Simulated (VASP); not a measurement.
# SnF4 (I4/mmm) in VASP: a series of runs

The runs below take SnF4 through single point, with PBEsol.

All numbers are computed with VASP 6.6.1; they aren't measurements. Logs are shortened: lines on timing, memory, paths and dates and some standing lists are left out, and cuts for length are marked.

## Step 1: The cell of the first run

Symmetry: I4/mmm, No. 139, tetragonal system. The conventional cell has a = 3.726 Å, b = 3.726 Å, c = 8.247 Å, α = 90.00°, β = 90.00°, γ = 90.00°. Sn (site symmetry 4/mmm) has 6 F at 1.86 to 1.95 Å within 2.5 Å. F (site symmetry 4mm) has 1 Sn at 1.95 Å and 12 F at 2.64 to 2.86 Å within 2.9 Å. Within 2.5 Å of F (site symmetry mmm) lie 2 Sn at 1.86 Å.

## Step 2: Single point, PBEsol (strain -0.080 along x and y, +0.040 along z)

INCAR

```
PREC = Accurate
ENCUT = 1350
EDIFF = 1E-6
ISMEAR = 0
SIGMA = 0.05
LREAL = F
LASPH = T
NELM = 120
ALGO = Normal
ISIF = 2
LWAVE = F
LCHARG = F
GGA = PS
NBANDS = 29
GGA_COMPAT = F
```

KPOINTS

```
regular mesh
0
Gamma
  8 8 8
```

POSCAR

```
SnF4
1.0
   -1.8630000000      1.8630000000      4.1236000000
    1.8630000000     -1.8630000000      4.1236000000
    1.8630000000      1.8630000000     -4.1236000000
Sn F
1 4
Direct
    0.0000000000      0.0000000000      0.0000000000
    0.2370000000      0.2370000000      0.0000000000
    0.7630000000      0.7630000000      0.0000000000
    0.5000000000      0.0000000000      0.5000000000
    0.0000000000      0.5000000000      0.5000000000
```

Potentials or basis: VASP PAW PBE potentials, release 64 (Sn_d, F_h).

Launch:

```sh
$ cat potpaw_PBE.64/Sn_d/POTCAR potpaw_PBE.64/F_h/POTCAR > POTCAR
$ mpirun -np 1 vasp_std > vasp.out
```

OUTCAR:

```text
PREC = Accurate
   ENCUT = 1350
   EDIFF = 1E-6
   ISMEAR = 0
   LREAL = F
   LASPH = T
   NELM = 120
   ISIF = 2
   GGA = PS

 ion  position               nearest neighbor table
   1  0.000  0.000  0.000-   4 1.86   5 1.86   5 1.86   4 1.86   2 1.95   3 1.95
   2  0.237  0.237  0.000-   1 1.95
   3  0.763  0.763  0.000-   1 1.95
   4  0.500  0.000  0.500-   1 1.86   1 1.86
   5  0.000  0.500  0.500-   1 1.86   1 1.86

  LATTYP: Found a body centered tetragonal cell.
 ALAT       =     3.7260000000
 C/A-ratio  =     2.2134192163

  Lattice vectors:

 A1 = (  -1.8630000000,   1.8630000000,   4.1236000000)
 A2 = (   1.8630000000,  -1.8630000000,   4.1236000000)
 A3 = (   1.8630000000,   1.8630000000,  -4.1236000000)

Analysis of symmetry for initial positions (statically):
=====================================================================
 Subroutine PRICEL returns:
 Original cell was already a primitive cell.

 Routine SETGRP: Setting up the symmetry group for a
 body centered tetragonal supercell.

 Subroutine GETGRP returns: Found 16 space group operations
 (whereof 16 operations were pure point group operations)
 out of a pool of 16 trial point group operations.

The static configuration has the point symmetry D_4h.

Analysis of symmetry for dynamics (positions and initial velocities):
=====================================================================
 Subroutine PRICEL returns:
 Original cell was already a primitive cell.

 Routine SETGRP: Setting up the symmetry group for a
 body centered tetragonal supercell.

 Subroutine GETGRP returns: Found 16 space group operations
 (whereof 16 operations were pure point group operations)
 out of a pool of 16 trial point group operations.

The dynamic configuration has the point symmetry D_4h.

 Subroutine INISYM returns: Found 16 space group operations
 (whereof 16 operations are pure point group operations),
 and found     1 'primitive' translations

----------------------------------------------------------------------------------------

                                     Primitive cell

  volume of cell :      57.2483

  direct lattice vectors                    reciprocal lattice vectors
    -1.863000000  1.863000000  4.123600000     0.000000000  0.268384326  0.121253274
     1.863000000 -1.863000000  4.123600000     0.268384326  0.000000000  0.121253274
     1.863000000  1.863000000 -4.123600000     0.268384326  0.268384326  0.000000000

  length of vectors
     4.893425688  4.893425688  4.893425688     0.294503825  0.294503825  0.379552754

  position of ions in fractional coordinates (direct lattice)
     0.000000000  0.000000000  0.000000000
     0.237000000  0.237000000  0.000000000
     0.763000000  0.763000000  0.000000000
     0.500000000  0.000000000  0.500000000
     0.000000000  0.500000000  0.500000000

  ion indices of the primitive-cell ions
   primitive index   ion index
                 1           1
                 2           2
                 3           3
                 4           4
                 5           5

----------------------------------------------------------------------------------------

 KPOINTS: regular mesh

Automatic generation of k-mesh.
 Grid dimensions read from file:
 generate k-points for:    8    8    8

 Generating k-lattice:

  Cartesian coordinates                     Fractional coordinates (reciprocal lattice)
     0.000000000  0.033548041  0.015156659     0.125000000  0.000000000  0.000000000
     0.033548041  0.000000000  0.015156659     0.000000000  0.125000000  0.000000000
     0.033548041  0.033548041  0.000000000     0.000000000  0.000000000  0.125000000

  Length of vectors
     0.036812978  0.036812978  0.047444094

  Shift w.r.t. Gamma in fractional coordinates (k-lattice)
     0.000000000  0.000000000  0.000000000

 Subroutine IBZKPT returns following result:
 ===========================================

 Found     59 irreducible k-points:

 Following reciprocal coordinates:
            Coordinates               Weight
  0.000000  0.000000  0.000000      1.000000
  0.125000 -0.000000  0.000000      8.000000
  0.250000 -0.000000  0.000000      8.000000
  0.375000  0.000000 -0.000000      8.000000
  0.500000 -0.000000  0.000000      4.000000
  0.125000  0.125000  0.000000      8.000000
[... 16 lines left out ...]
  0.250000  0.125000  0.125000     16.000000
  0.375000  0.125000  0.125000      8.000000
 [... further k-points ...]
   k-points           NKPTS =     59   k-points in BZ     NKDIM =     59   number of bands    NBANDS=     29
   number of dos      NEDOS =    301   number of ions     NIONS =      5
   total plane-waves  NPLWV = 216000
   dimension x,y,z NGX =    60 NGY =   60 NGZ =   60
   dimension x,y,z NGXF=   120 NGYF=  120 NGZF=  120
   ions per type =               1   4
   NGX,Y,Z   is equivalent  to a cutoff of  20.38, 20.38, 20.38 a.u.
   NGXF,Y,Z  is equivalent  to a cutoff of  40.77, 40.77, 40.77 a.u.
 SYSTEM =  unknown system
   PREC   = accura    normal or accurate (medium, high low for compatibility)
   ISTART =      0    job   : 0-new  1-cont  2-samecut
   ICHARG =      2    charge: 1-file 2-atom 10-const
   ISPIN  =      1    spin polarized calculation?
   LNONCOLLINEAR =      F non collinear calculations
   LSORBIT =      F    spin-orbit coupling
   LASPH  =      T    aspherical Exc in radial PAW
   ENCUT  = 1350.0 eV  99.22 Ry    9.96 a.u.  14.66 14.66 14.66*2*pi/ulx,y,z
   NELM   =    120;   NELMIN=  2; NELMDL= -5     # of ELM steps
   EDIFF  = 0.1E-05   stopping-criterion for ELM
   LREAL  =      F    real-space projection
[... 7 lines left out ...]
   TEBEG  =    0.0;   TEEND  =   0.0 temperature during run
   PSTRESS=    0.0 pullay stress
   NELECT =      42.0000    total number of electrons
   NUPDOWN=      -1.0000    fix difference up-down
   EMIN   =  10.00;   EMAX   =-10.00  energy-range for DOS
   EFERMI =   0.00;   METHOD = LEGACY
   ISMEAR =     0;   SIGMA  =   0.05  broadening in eV -4-tet -1-fermi 0-gaus
   EFERMI_NEDOS =   21; number of points for ismear=-14 and -15
   IALGO  =     38    algorithm
   IMIX   =      4    mixing-type and parameters
     AMIX     =   0.40;   BMIX     =  1.00
     AMIX_MAG =   1.60;   BMIX_MAG =  1.00
  volume/ion in A,a.u.               =      11.45        77.27
  Fermi-wavevector in a.u.,A,eV,Ry     =   1.476513  2.790204 29.661921  2.180090
  Thomas-Fermi vector in A             =   2.591030
   LORBIT       =      0    0 simple, 1 ext, 2 COOP (PROOUT), +10 PAW based schemes
   GGA     = PS    functional components
   LHFCALC =     F    Hartree Fock is set to
   AEXX    =    0.0000 exact exchange contribution
   IVDW    =     0    specifies the selected vdW correction
   LEPSILON=     F    determine dielectric tensor
   LRPA    =     F    only Hartree local field effects (RPA)
 non-spin polarized calculation
 Gauss-broadening in eV      SIGMA  =   0.05
  energy-cutoff  :     1350.00
  volume of cell :       57.25
 maximum number of plane-waves:      6480
   NGX = 29   NGY = 29   NGZ = 29

 number of electron      42.0000001 magnetization

 Free energy of the ion-electron system (eV)
  ---------------------------------------------------
  ext. energy  EPLUGINS =         0.00000000
  ---------------------------------------------------
  free energy    TOTEN  =       -22.41685035 eV

  energy without entropy =      -22.41685035  energy(sigma->0) =      -22.41685035

 E-fermi :   3.2304     XC(G=0): -10.6649

 val. band max:        2.9125422811   @ k =   0.5000   0.5000   0.0000
 cond. band min:       5.9288302361   @ k =   0.0000   0.0000   0.0000
 fundamental gap:      3.0162879550
 Fermi energy:         3.2304127948

 k-point     1 :       0.0000    0.0000    0.0000
  band No.  band energies     occupation
      1     -22.5216      2.00000
      2     -22.5085      2.00000
      3     -18.7891      2.00000
      4     -17.1728      2.00000
      5     -16.9802      2.00000
      6     -16.9640      2.00000
[... 21 lines left out ...]
     28      18.4789      0.00000
     29      19.6331      0.00000

 k-point     2 :       0.1250   -0.0000    0.0000
  band No.  band energies     occupation
      1     -22.5128      2.00000
      2     -22.3900      2.00000
      3     -18.7667      2.00000
      4     -17.1824      2.00000
      5     -17.0281      2.00000
      6     -16.9689      2.00000
[... 21 lines left out ...]
     28      18.3304      0.00000
     29      19.5183      0.00000

 k-point     3 :       0.2500   -0.0000    0.0000
  band No.  band energies     occupation
      1     -22.5078      2.00000
      2     -22.0483      2.00000
      3     -18.7149      2.00000
      4     -17.2053      2.00000
      5     -17.1377      2.00000
      6     -16.9926      2.00000
[... 21 lines left out ...]
     28      18.2092      0.00000
     29      19.6239      0.00000

 k-point     4 :       0.3750    0.0000   -0.0000
  band No.  band energies     occupation
      1     -22.5031      2.00000
      2     -21.6216      2.00000
      3     -18.6822      2.00000
      4     -17.2566      2.00000
      5     -17.2280      2.00000
      6     -17.0205      2.00000
[... 21 lines left out ...]
     28      18.5404      0.00000
     29      19.6890      0.00000

 k-point     5 :       0.5000   -0.0000    0.0000
  band No.  band energies     occupation
      1     -22.5011      2.00000
      2     -21.4028      2.00000
      3     -18.6896      2.00000
      4     -17.3073      2.00000
      5     -17.2374      2.00000
      6     -17.1531      2.00000
[... 21 lines left out ...]
     28      18.7360      0.00000
     29      19.2399      0.00000
[... 510 lines left out ...]
     28      18.4442      0.00000
     29      19.3170      0.00000

 k-point    22 :       0.1250    0.1250    0.1250
  band No.  band energies     occupation
      1     -22.0626      2.00000
      2     -22.0196      2.00000
      3     -18.6959      2.00000
      4     -17.2451      2.00000
      5     -17.1759      2.00000
      6     -16.9963      2.00000
[... 21 lines left out ...]
     28      18.3470      0.00000
     29      18.4652      0.00000

 k-point    23 :       0.2500    0.1250    0.1250
  band No.  band energies     occupation
      1     -22.0373      2.00000
      2     -21.6119      2.00000
      3     -18.6777      2.00000
      4     -17.2971      2.00000
      5     -17.2297      2.00000
      6     -17.1766      2.00000
[... 21 lines left out ...]
     28      18.4970      0.00000
     29      18.8764      0.00000

 k-point    24 :       0.3750    0.1250    0.1250
  band No.  band energies     occupation
      1     -22.0346      2.00000
      2     -21.3924      2.00000
      3     -18.6906      2.00000
      4     -17.4617      2.00000
      5     -17.3275      2.00000
      6     -17.2436      2.00000
[... 21 lines left out ...]
     28      18.7116      0.00000
     29      19.0502      0.00000

 [... further k-points ...]

------------------------ aborting loop because EDIFF is reached ----------------------------------------

  FORCE on cell =-STRESS in cart. coord.  units (eV):
  Direction    XX          YY          ZZ          XY          YZ          ZX
  --------------------------------------------------------------------------------------
  -------------------------------------------------------------------------------------
  Total       16.5936127     16.5936127     -3.8319118      0.0000000      0.0000000      0.0000000
  in kB      464.3968869    464.3968869   -107.2417418      0.0000000      0.0000000      0.0000000
  external PRESSURE =     273.8506773 kB  Pullay stress =       0.0000000 kB

 VOLUME and BASIS-vectors are now :
 -----------------------------------------------------------------------------
  energy-cutoff  :     1350.00
  volume of cell :       57.25
      direct lattice vectors                 reciprocal lattice vectors
    -1.863000000  1.863000000  4.123600000     0.000000000  0.268384326  0.121253274
     1.863000000 -1.863000000  4.123600000     0.268384326  0.000000000  0.121253274
     1.863000000  1.863000000 -4.123600000     0.268384326  0.268384326  0.000000000

 POSITION                                       TOTAL-FORCE (eV/Angst)
 -----------------------------------------------------------------------------------
      0.00000      0.00000      0.00000        -0.000000     -0.000000      0.000000
      0.00000      0.00000      1.95459         0.000000      0.000000     -0.722526
      0.00000      0.00000      6.29261         0.000000      0.000000      0.722526
      0.00000      1.86300      0.00000        -0.000000     -0.000000      0.000000
      1.86300      0.00000      0.00000        -0.000000     -0.000000      0.000000
 -----------------------------------------------------------------------------------
    total drift:                                0.000000      0.000000     -0.000000

  FREE ENERGIE OF THE ION-ELECTRON SYSTEM (eV)
  ---------------------------------------------------
  free  energy   TOTEN  =       -22.4168503549 eV

  energy  without entropy=      -22.4168503549  energy(sigma->0) =      -22.41685035
```

It took 11 min on 1 thread of Intel Xeon Platinum 8488C (Sapphire Rapids), shared host; peak memory 0.7 GiB.

Results:

- Free energy: -22.4169 eV
- Pressure: 27.4 GPa
- Largest force: 0.723 eV/Å
- Band gap on the k mesh: 3.02 eV (least direct gap 3.31 eV)

Forces on the atoms (eV/Å):
```
Sn   0.000  0.000  0.000
F    0.000  0.000 -0.723
F    0.000  0.000  0.723
F    0.000  0.000  0.000
F    0.000  0.000  0.000
```

Stress tensor (GPa, compression positive):
```
 46.44   0.00   0.00
  0.00  46.44   0.00
  0.00   0.00 -10.72
```

Levels at points of the mesh, in eV from the valence-band top:
| k point | band 17 | band 18 | band 19 | band 20 | band 21 | band 22 | band 23 | band 24 | band 25 | band 26 |
| --- | --- | --- | --- | --- | --- | --- | --- | --- | --- | --- |
| (0.00, 0.00, 0.00) | -2.27 | -1.85 | -1.85 | -0.30 | -0.30 | 3.02 | 11.02 | 12.97 | 13.21 | 13.21 |
| (0.50, 0.00, 0.00) | -1.94 | -1.32 | -1.13 | -1.10 | -1.04 | 6.31 | 9.34 | 11.09 | 12.63 | 13.80 |
| (0.50, 0.50, 0.00) | -2.62 | -1.81 | -1.65 | -0.19 | 0.00 | 8.42 | 8.79 | 9.61 | 9.89 | 13.33 |
| (0.50, 0.50, 0.50) | -2.56 | -1.80 | -1.80 | -0.22 | -0.22 | 4.41 | 9.62 | 11.17 | 14.01 | 14.01 |

Caveat: the cell differs from its parent crystal (strain -0.080 along x and y, +0.040 along z); the stress differs along the axes, from -11 to 46 GPa; the PAW data sets were made with another functional, which shifts forces and pressure a little; spin-orbit coupling is left out, which moves the levels of the heavy elements.

## Step 3: Single point, PBEsol (strain -0.040 along x and y, +0.040 along z)

INCAR

```
PREC     = Accurate       # precision mode
ENCUT    = 1350           # plane-wave cutoff, eV
EDIFF    = 1E-6           # SCF threshold, eV
ISMEAR   = 0              # smearing method
SIGMA    = 0.05           # smearing width, eV
LREAL    = F              # projectors in reciprocal space
LASPH    = T              # aspherical terms in the spheres
NELM     = 120            # most SCF steps
ALGO     = Normal         # electronic algorithm
ISIF     = 2              # what is computed and relaxed
LWAVE    = F              # write WAVECAR
LCHARG   = T              # write CHGCAR
GGA      = PS             # functional
LELF     = T              # ELF
LVHAR    = T            
NBANDS   = 29             # bands
GGA_COMPAT= F
```

KPOINTS is that of step 2.

Changes to POSCAR since step 2:

```diff
@@ -2,5 +2,5 @@
 1.0
-   -1.8630000000      1.8630000000      4.1236000000
-    1.8630000000     -1.8630000000      4.1236000000
-    1.8630000000      1.8630000000     -4.1236000000
+   -1.9440000000      1.9440000000      4.1236000000
+    1.9440000000     -1.9440000000      4.1236000000
+    1.9440000000      1.9440000000     -4.1236000000
 Sn F
```

Potentials or basis: VASP PAW PBE potentials, release 64 (Sn_d, F_h).

Launch:

```sh
$ cat potpaw_PBE.64/Sn_d/POTCAR potpaw_PBE.64/F_h/POTCAR > POTCAR
$ mpirun -np 1 vasp_std > vasp.out
```

Wall time 8.2 min (1 thread of Intel Xeon Platinum 8488C (Sapphire Rapids), shared host); peak memory 0.73 GiB.

It converged, with:

- Free energy: -23.4526 eV
- Pressure: 9.4 GPa
- Largest force: 0.967 eV/Å
- Band gap on the k mesh: 2.80 eV (least direct gap 3.05 eV)

Forces in eV/Å, atoms in the order of the input:
```
Sn   0.000  0.000  0.000
F    0.000  0.000 -0.967
F    0.000  0.000  0.967
F    0.000  0.000  0.000
F    0.000  0.000  0.000
```

Stress tensor (GPa, compression positive):
```
 19.86   0.00   0.00
  0.00  19.86   0.00
  0.00   0.00 -11.57
```

Levels at points of the mesh, in eV from the valence-band top:
```csv
k point,band 19,band 20,band 21,band 22,band 23,band 24
"(0.00, 0.00, 0.00)",-1.50,-0.25,-0.25,2.80,11.01,12.68
"(0.50, 0.00, 0.00)",-0.92,-0.83,-0.83,5.72,9.09,11.02
"(0.50, 0.50, 0.00)",-1.30,-0.21,0.00,7.67,8.48,9.16
"(0.50, 0.50, 0.50)",-1.43,-0.18,-0.18,3.99,9.65,11.59
```

Caveat: the cell differs from its parent crystal (strain -0.040 along x and y, +0.040 along z); the stress differs along the axes, from -12 to 20 GPa; the PAW data sets were made with another functional, which shifts forces and pressure a little; spin-orbit coupling is left out, which moves the levels of the heavy elements. A k mesh can miss the band edges.
